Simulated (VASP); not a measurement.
The system is CsGeI3.

```xyz
5
Lattice="4.1791 2.4128 3.5366 -4.1791 2.4128 3.5366 0.0000 -4.8256 3.5366" Properties=species:S:1:pos:R:3 pbc="T T T"
Cs    0.0124    0.0013    0.0782
Ge    0.0074    0.0003    5.7502
I    -2.0814    1.1579    7.1183
I    -0.0061   -2.3404    7.1065
I    -2.1113   -1.2319    3.5928
```

The cell isn't the ideal one: all atoms moved at random, sigma 0.05 Å a component.

```yaml
Program: VASP 6.6.1
Task: relaxation of cell and atoms
Functional: PBE
Potentials_or_basis: VASP PAW PBE potentials, release 64 (Cs_sv, Ge_d, I)
Cutoff: 600 eV
k_mesh: 5 × 5 × 5
Occupations: gaussian, width 0.05 eV
Spin: no spin polarisation
```

At the start: pressure 1.1 GPa; volume 42.79 Å³/atom.

**Question.** Where does the relaxation end?

**Answer.** Over 14 steps the energy falls by 9.7 meV/atom and the volume is 45.44 Å³/atom (+6.2 %); space group R3m (No. 160, to 0.05 Å).

Step by step:
```tsv
step	energy change (eV)	largest force (eV/Å)	pressure (GPa)	volume (Å³)
1	0.0000	0.3876	1.12	213.96
2	-0.0456	0.0595	0.14	223.40
3	-0.0462	0.0528	0.00	224.84
4	-0.0462	0.0494	0.06	224.62
5	-0.0466	0.0444	0.02	224.87
6	-0.0475	0.0297	0.02	225.63
7	-0.0478	0.0301	0.01	227.14
8	-0.0479	0.0212	0.00	226.68
9	-0.0483	0.0163	-0.01	226.91
10	-0.0483	0.0189	-0.01	226.95
11	-0.0483	0.0242	-0.01	227.03
12	-0.0483	0.0211	0.00	226.99
13	-0.0484	0.0114	-0.03	227.13
14	-0.0485	0.0086	-0.03	227.19
```

Final structure:
```xyz
5
Lattice="4.2565 2.4632 3.6209 -4.2519 2.4646 3.6145 0.0035 -4.9205 3.6127" Properties=species:S:1:pos:R:3 pbc="T T T"
Cs    0.0081   -0.0015    0.0878
Ge    0.0058    0.0055    5.8799
I    -2.1001    1.2099    7.2712
I     0.0064   -2.4122    7.2785
I     2.1005    1.2171    7.2758
```

Timing: the PBE cell relaxation behind this (5 atoms in its input) took 19 min on one MPI rank of Intel Xeon 6975P-C (Granite Rapids). Command: `mpirun -np 1 vasp_std > vasp.out`. The host was shared with other jobs.
